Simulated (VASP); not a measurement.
# SbAs (R-3m) in VASP: a series of runs, part 2 of 2

VASP 6.6.1.

## (4) Single point, PBEsol (strain +0.050 along x and y, -0.050 along z)

Input file INCAR:

```
  ALGO = Normal
  EDIFF = 1E-6
  ENCUT = 520
  GGA = PS
  ISIF = 2
  ISMEAR = 0
  LASPH = True
  LCHARG = True
  LELF = True
  LREAL = False
  LVHAR = True
  LWAVE = False
  NBANDS = 12
  NELM = 100
  PREC = Accurate
  SIGMA = 0.15
```

Input file KPOINTS:

```
k-points
0
Gamma
  12 12 12
```

Input file POSCAR:

```
SbAs
1.0
    2.1133863035      1.2201641512      3.4317135000
   -2.1133863035      1.2201641512      3.4317135000
    0.0000000000     -2.4403283025      3.4317135000
Sb As
1 1
Direct
    0.5000000000      0.5000000000      0.5000000000
    0.0000000000      0.0000000000      0.0000000000
```

Potentials or basis: VASP PAW PBE potentials, release 64 (Sb, As).

The run is started by

```sh
cat potpaw_PBE.64/Sb/POTCAR potpaw_PBE.64/As/POTCAR > POTCAR
mpirun -np 1 vasp_std > vasp.out
```

OUTCAR:

```text
EDIFF = 1E-6
   ENCUT = 520
   GGA = PS
   ISIF = 2
   ISMEAR = 0
   LASPH = True
   LREAL = False
   NELM = 100
   PREC = Accurate

 ion  position               nearest neighbor table
   1  0.500  0.500  0.500-   2 2.98   2 2.98   2 2.98   2 2.98   2 2.98   2 2.98
   2  0.000  0.000  0.000-   1 2.98   1 2.98   1 2.98   1 2.98   1 2.98   1 2.98

  LATTYP: Found a trigonal (rhomboedric) cell.
 ALAT       =     4.2109214870
 COS(alpha) =     0.4962286274

  Lattice vectors:

 A1 = (   2.1133863035,   1.2201641512,   3.4317135000)
 A2 = (  -2.1133863035,   1.2201641512,   3.4317135000)
 A3 = (   0.0000000000,  -2.4403283025,   3.4317135000)

Analysis of symmetry for initial positions (statically):
=====================================================================
 Subroutine PRICEL returns:
 Original cell was already a primitive cell.

 Routine SETGRP: Setting up the symmetry group for a
 trigonal (rhombohedral) supercell.

 Subroutine GETGRP returns: Found 12 space group operations
 (whereof 12 operations were pure point group operations)
 out of a pool of 12 trial point group operations.

The static configuration has the point symmetry D_3d.

Analysis of symmetry for dynamics (positions and initial velocities):
=====================================================================
 Subroutine PRICEL returns:
 Original cell was already a primitive cell.

 Routine SETGRP: Setting up the symmetry group for a
 trigonal (rhombohedral) supercell.

 Subroutine GETGRP returns: Found 12 space group operations
 (whereof 12 operations were pure point group operations)
 out of a pool of 12 trial point group operations.

The dynamic configuration has the point symmetry D_3d.

 Subroutine INISYM returns: Found 12 space group operations
 (whereof 12 operations are pure point group operations),
 and found     1 'primitive' translations

----------------------------------------------------------------------------------------

                                     Primitive cell

  volume of cell :      53.0957

  direct lattice vectors                    reciprocal lattice vectors
     2.113386304  1.220164151  3.431713500     0.236587130  0.136593643  0.097133206
    -2.113386304  1.220164151  3.431713500    -0.236587130  0.136593643  0.097133206
     0.000000000 -2.440328303  3.431713500     0.000000000 -0.273187286  0.097133206

  length of vectors
     4.210921487  4.210921487  4.210921487     0.289941637  0.289941637  0.289941637

  position of ions in fractional coordinates (direct lattice)
     0.500000000  0.500000000  0.500000000
     0.000000000  0.000000000  0.000000000

  ion indices of the primitive-cell ions
   primitive index   ion index
                 1           1
                 2           2

----------------------------------------------------------------------------------------

 KPOINTS: k-points

Automatic generation of k-mesh.
 Grid dimensions read from file:
 generate k-points for:   12   12   12

 Generating k-lattice:

  Cartesian coordinates                     Fractional coordinates (reciprocal lattice)
     0.019715594  0.011382804  0.008094434     0.083333333 -0.000000000  0.000000000
    -0.019715594  0.011382804  0.008094434    -0.000000000  0.083333333  0.000000000
     0.000000000 -0.022765607  0.008094434     0.000000000  0.000000000  0.083333333

  Length of vectors
     0.024161803  0.024161803  0.024161803

  Shift w.r.t. Gamma in fractional coordinates (k-lattice)
     0.000000000  0.000000000  0.000000000

 Subroutine IBZKPT returns following result:
 ===========================================

 Found    189 irreducible k-points:

 Following reciprocal coordinates:
            Coordinates               Weight
  0.000000  0.000000  0.000000      1.000000
  0.083333 -0.000000  0.000000      6.000000
  0.166667  0.000000  0.000000      6.000000
  0.250000 -0.000000  0.000000      6.000000
  0.333333  0.000000  0.000000      6.000000
  0.416667  0.000000  0.000000      6.000000
[... 16 lines left out ...]
  0.500000  0.166667  0.000000     12.000000
 -0.416667  0.166667 -0.000000     12.000000
 [... further k-points ...]
   k-points           NKPTS =    189   k-points in BZ     NKDIM =    189   number of bands    NBANDS=     12
   number of dos      NEDOS =    301   number of ions     NIONS =      2
   total plane-waves  NPLWV =  32768
   dimension x,y,z NGX =    32 NGY =   32 NGZ =   32
   dimension x,y,z NGXF=    64 NGYF=   64 NGZF=   64
   ions per type =               1   1
   NGX,Y,Z   is equivalent  to a cutoff of  12.63, 12.63, 12.63 a.u.
   NGXF,Y,Z  is equivalent  to a cutoff of  25.27, 25.27, 25.27 a.u.
 SYSTEM =  unknown system
   PREC   = accura    normal or accurate (medium, high low for compatibility)
   ISTART =      0    job   : 0-new  1-cont  2-samecut
   ICHARG =      2    charge: 1-file 2-atom 10-const
   ISPIN  =      1    spin polarized calculation?
   LNONCOLLINEAR =      F non collinear calculations
   LSORBIT =      F    spin-orbit coupling
   LASPH  =      T    aspherical Exc in radial PAW
   ENCUT  =  520.0 eV  38.22 Ry    6.18 a.u.   7.83  7.83  7.83*2*pi/ulx,y,z
   NELM   =    100;   NELMIN=  2; NELMDL= -5     # of ELM steps
   EDIFF  = 0.1E-05   stopping-criterion for ELM
   LREAL  =      F    real-space projection
   EDIFFG = 0.1E-04   stopping-criterion for IOM
   NSW    =      0    number of steps for IOM
   IBRION =     -1    ionic relax: 0-MD 1-quasi-New 2-CG
   NFREE  =      0    steps in history (QN), initial steepest desc. (CG)
   ISIF   =      2    stress and relaxation
   ISYM   =      2    0-nonsym 1-usesym 2-fastsym
   POTIM  = 0.5000    time-step for ionic-motion
   TEBEG  =    0.0;   TEEND  =   0.0 temperature during run
   PSTRESS=    0.0 pullay stress
   NELECT =      10.0000    total number of electrons
   NUPDOWN=      -1.0000    fix difference up-down
   EMIN   =  10.00;   EMAX   =-10.00  energy-range for DOS
   EFERMI =   0.00;   METHOD = LEGACY
   ISMEAR =     0;   SIGMA  =   0.15  broadening in eV -4-tet -1-fermi 0-gaus
   EFERMI_NEDOS =   21; number of points for ismear=-14 and -15
   IALGO  =     38    algorithm
   IMIX   =      4    mixing-type and parameters
     AMIX     =   0.40;   BMIX     =  1.00
     AMIX_MAG =   1.60;   BMIX_MAG =  1.00
  volume/ion in A,a.u.               =      26.55       179.15
  Fermi-wavevector in a.u.,A,eV,Ry     =   0.938401  1.773320 11.981236  0.880596
  Thomas-Fermi vector in A             =   2.065609
   LORBIT       =      0    0 simple, 1 ext, 2 COOP (PROOUT), +10 PAW based schemes
   GGA     = PS    functional components
   LHFCALC =     F    Hartree Fock is set to
   AEXX    =    0.0000 exact exchange contribution
   IVDW    =     0    specifies the selected vdW correction
   LEPSILON=     F    determine dielectric tensor
   LRPA    =     F    only Hartree local field effects (RPA)
 non-spin polarized calculation
 Gauss-broadening in eV      SIGMA  =   0.15
  energy-cutoff  :      520.00
  volume of cell :       53.10
 maximum number of plane-waves:      1447
   NGX = 15   NGY = 15   NGZ = 15

 number of electron      10.0000001 magnetization

 Free energy of the ion-electron system (eV)
  ---------------------------------------------------
  ext. energy  EPLUGINS =         0.00000000
  ---------------------------------------------------
  free energy    TOTEN  =        -9.51270561 eV

  energy without entropy =       -9.50257144  energy(sigma->0) =       -9.50763853

 E-fermi :   5.7412     XC(G=0):  -9.8047

 val. band max:        5.7341342826   @ k =   0.4167   0.0833   0.0833
 cond. band min:       5.7569270345   @ k =   0.2500   0.1667   0.0833
 fundamental gap:      0.0227927518
 Fermi energy:         5.7411599884

 k-point     1 :       0.0000    0.0000    0.0000
  band No.  band energies     occupation
      1      -7.3099      2.00000
      2       0.3910      2.00000
      3       4.0987      2.00000
      4       4.0987      2.00000
      5       4.1622      2.00000
      6       9.1851      0.00000
      7       9.2113      0.00000
      8       9.2113      0.00000
      9      11.1106      0.00000
     10      11.1106      0.00000
     11      11.1883      0.00000
     12      13.3291      0.00000
[... 331 lines left out ...]
 k-point    24 :      -0.4167    0.1667   -0.0000
  band No.  band energies     occupation
      1      -5.0206      2.00000
      2      -3.7606      2.00000
      3       2.3704      2.00000
      4       3.9545      2.00000
      5       4.3525      2.00000
      6       6.8265      0.00000
      7       7.2383      0.00000
      8       9.1092      0.00000
      9      13.0770      0.00000
     10      13.6936      0.00000
     11      14.5686      0.00000
     12      17.2778      0.00000

 [... further k-points ...]
[... 5 lines left out ...]
  --------------------------------------------------------------------------------------
  -------------------------------------------------------------------------------------
  Total       -2.0607269     -2.0607269     -1.9923129      0.0000000      0.0000000      0.0000000
  in kB      -62.1829910    -62.1829910    -60.1185783      0.0000000      0.0000000      0.0000000
  external PRESSURE =     -61.4948534 kB  Pullay stress =       0.0000000 kB

 VOLUME and BASIS-vectors are now :
 -----------------------------------------------------------------------------
  energy-cutoff  :      520.00
  volume of cell :       53.10
      direct lattice vectors                 reciprocal lattice vectors
     2.113386304  1.220164151  3.431713500     0.236587130  0.136593643  0.097133206
    -2.113386304  1.220164151  3.431713500    -0.236587130  0.136593643  0.097133206
     0.000000000 -2.440328303  3.431713500     0.000000000 -0.273187286  0.097133206

 POSITION                                       TOTAL-FORCE (eV/Angst)
 -----------------------------------------------------------------------------------
      0.00000     -0.00000      5.14757        -0.000000      0.000000     -0.000000
      0.00000      0.00000      0.00000         0.000000      0.000000      0.000000
 -----------------------------------------------------------------------------------
    total drift:                               -0.000000     -0.000000     -0.000000

  FREE ENERGIE OF THE ION-ELECTRON SYSTEM (eV)
  ---------------------------------------------------
  free  energy   TOTEN  =        -9.5127056142 eV

  energy  without entropy=       -9.5025714368  energy(sigma->0) =       -9.50763853
```

OSZICAR:

```text
N       E                     dE             d eps       ncg     rms          rms(c)
DAV:   1     0.229154200997E+02    0.22915E+02   -0.38885E+03  4536   0.681E+02
DAV:   2    -0.808317912303E+01   -0.30999E+02   -0.29981E+02  6136   0.102E+02
DAV:   3    -0.957820425143E+01   -0.14950E+01   -0.14730E+01  5636   0.214E+01
DAV:   4    -0.958933013667E+01   -0.11126E-01   -0.11124E-01  5196   0.225E+00
DAV:   5    -0.958942209345E+01   -0.91957E-04   -0.91956E-04  5628   0.228E-01    0.256E+00
DAV:   6    -0.951303250687E+01    0.76390E-01   -0.39791E-01  4940   0.183E+00    0.150E+00
DAV:   7    -0.951329838550E+01   -0.26588E-03   -0.17752E-02  5568   0.744E-01    0.679E-01
DAV:   8    -0.951273951482E+01    0.55887E-03   -0.21231E-03  4976   0.214E-01    0.855E-02
DAV:   9    -0.951270380577E+01    0.35709E-04   -0.54596E-04  5292   0.870E-02    0.428E-02
DAV:  10    -0.951270568592E+01   -0.18801E-05   -0.63030E-05  5168   0.414E-02    0.450E-03
DAV:  11    -0.951270561415E+01    0.71765E-07   -0.34550E-06  5108   0.974E-03
   1 F= -.95127056E+01 E0= -.95076385E+01  d E =-.101342E-01
```

stdout:

```text
POSCAR found type information on POSCAR SbAs
 POSCAR found :  2 types and       2 ions
 scaLAPACK will be used
 -----------------------------------------------------------------------------
|                                                                             |
|                                                                             |
|     You enforced a specific xc type in the INCAR file but a different       |
|     I HOPE YOU KNOW WHAT YOU ARE DOING!                                     |
|                                                                             |
 -----------------------------------------------------------------------------

 LDA part: xc-table for (Slater+PW92), standard interpolation
 POSCAR, INCAR and KPOINTS ok, starting setup
 FFT: planning ... GRIDC
 FFT: planning ... GRID_SOFT
 FFT: planning ... GRID
 WAVECAR not read
 entering main loop
```

Wall time 88 s (1 thread of Intel Xeon 8259CL, shared host); peak memory 0.28 GiB.

What came out:

- Free energy: -9.5127 eV
- Pressure: -6.1 GPa
- Band gap on the k mesh: zero (bands 5 and 6 overlap by 0.24 eV)

Levels at points of the mesh, in eV from the Fermi level:
| k point | band 1 | band 2 | band 3 | band 4 | band 5 | band 6 | band 7 | band 8 | band 9 | band 10 |
| --- | --- | --- | --- | --- | --- | --- | --- | --- | --- | --- |
| (0.00, 0.00, 0.00) | -13.05 | -5.35 | -1.64 | -1.64 | -1.58 | 3.44 | 3.47 | 3.47 | 5.37 | 5.37 |
| (0.50, 0.00, 0.00) | -10.86 | -9.75 | -0.84 | -0.82 | -0.26 | -0.17 | -0.14 | 0.49 | 8.62 | 9.57 |
| (0.50, 0.50, 0.00) | -10.75 | -7.85 | -5.68 | -3.57 | -3.53 | 2.52 | 5.24 | 5.26 | 6.84 | 9.79 |
| (0.50, 0.50, 0.50) | -10.85 | -9.73 | -0.86 | -0.86 | -0.30 | -0.20 | -0.20 | 0.44 | 8.65 | 9.61 |

Caveat: the cell differs from its parent crystal (strain +0.050 along x and y, -0.050 along z); the cell stands under tension; the PAW data sets were made with another functional, which shifts forces and pressure a little; spin-orbit coupling is left out, which moves the levels of the heavy elements.

## (5) Summary

| cell | gap on the mesh (eV) | pressure (GPa) |
| --- | --- | --- |
| a = 4.178 Å, angles 59.2°, 2 atoms | none | -3.6 |
| a = 4.252 Å, angles 58.1°, 2 atoms | none | -5.1 |
| a = 4.211 Å, angles 60.2°, 2 atoms | none | -6.1 |

Alike in all rows: task single point; level PBEsol; potentials or basis VASP PAW PBE potentials, release 64 (Sb, As); no spin polarisation; k mesh 12 × 12 × 12; cutoff (eV) 520; smearing gaussian 0.15 eV.

Caveats: the cell stands under tension; the PAW data sets were made with another functional, which shifts forces and pressure a little; spin-orbit coupling is left out, which moves the levels of the heavy elements.

Absolute energies hang on the potentials; compare differences alone.
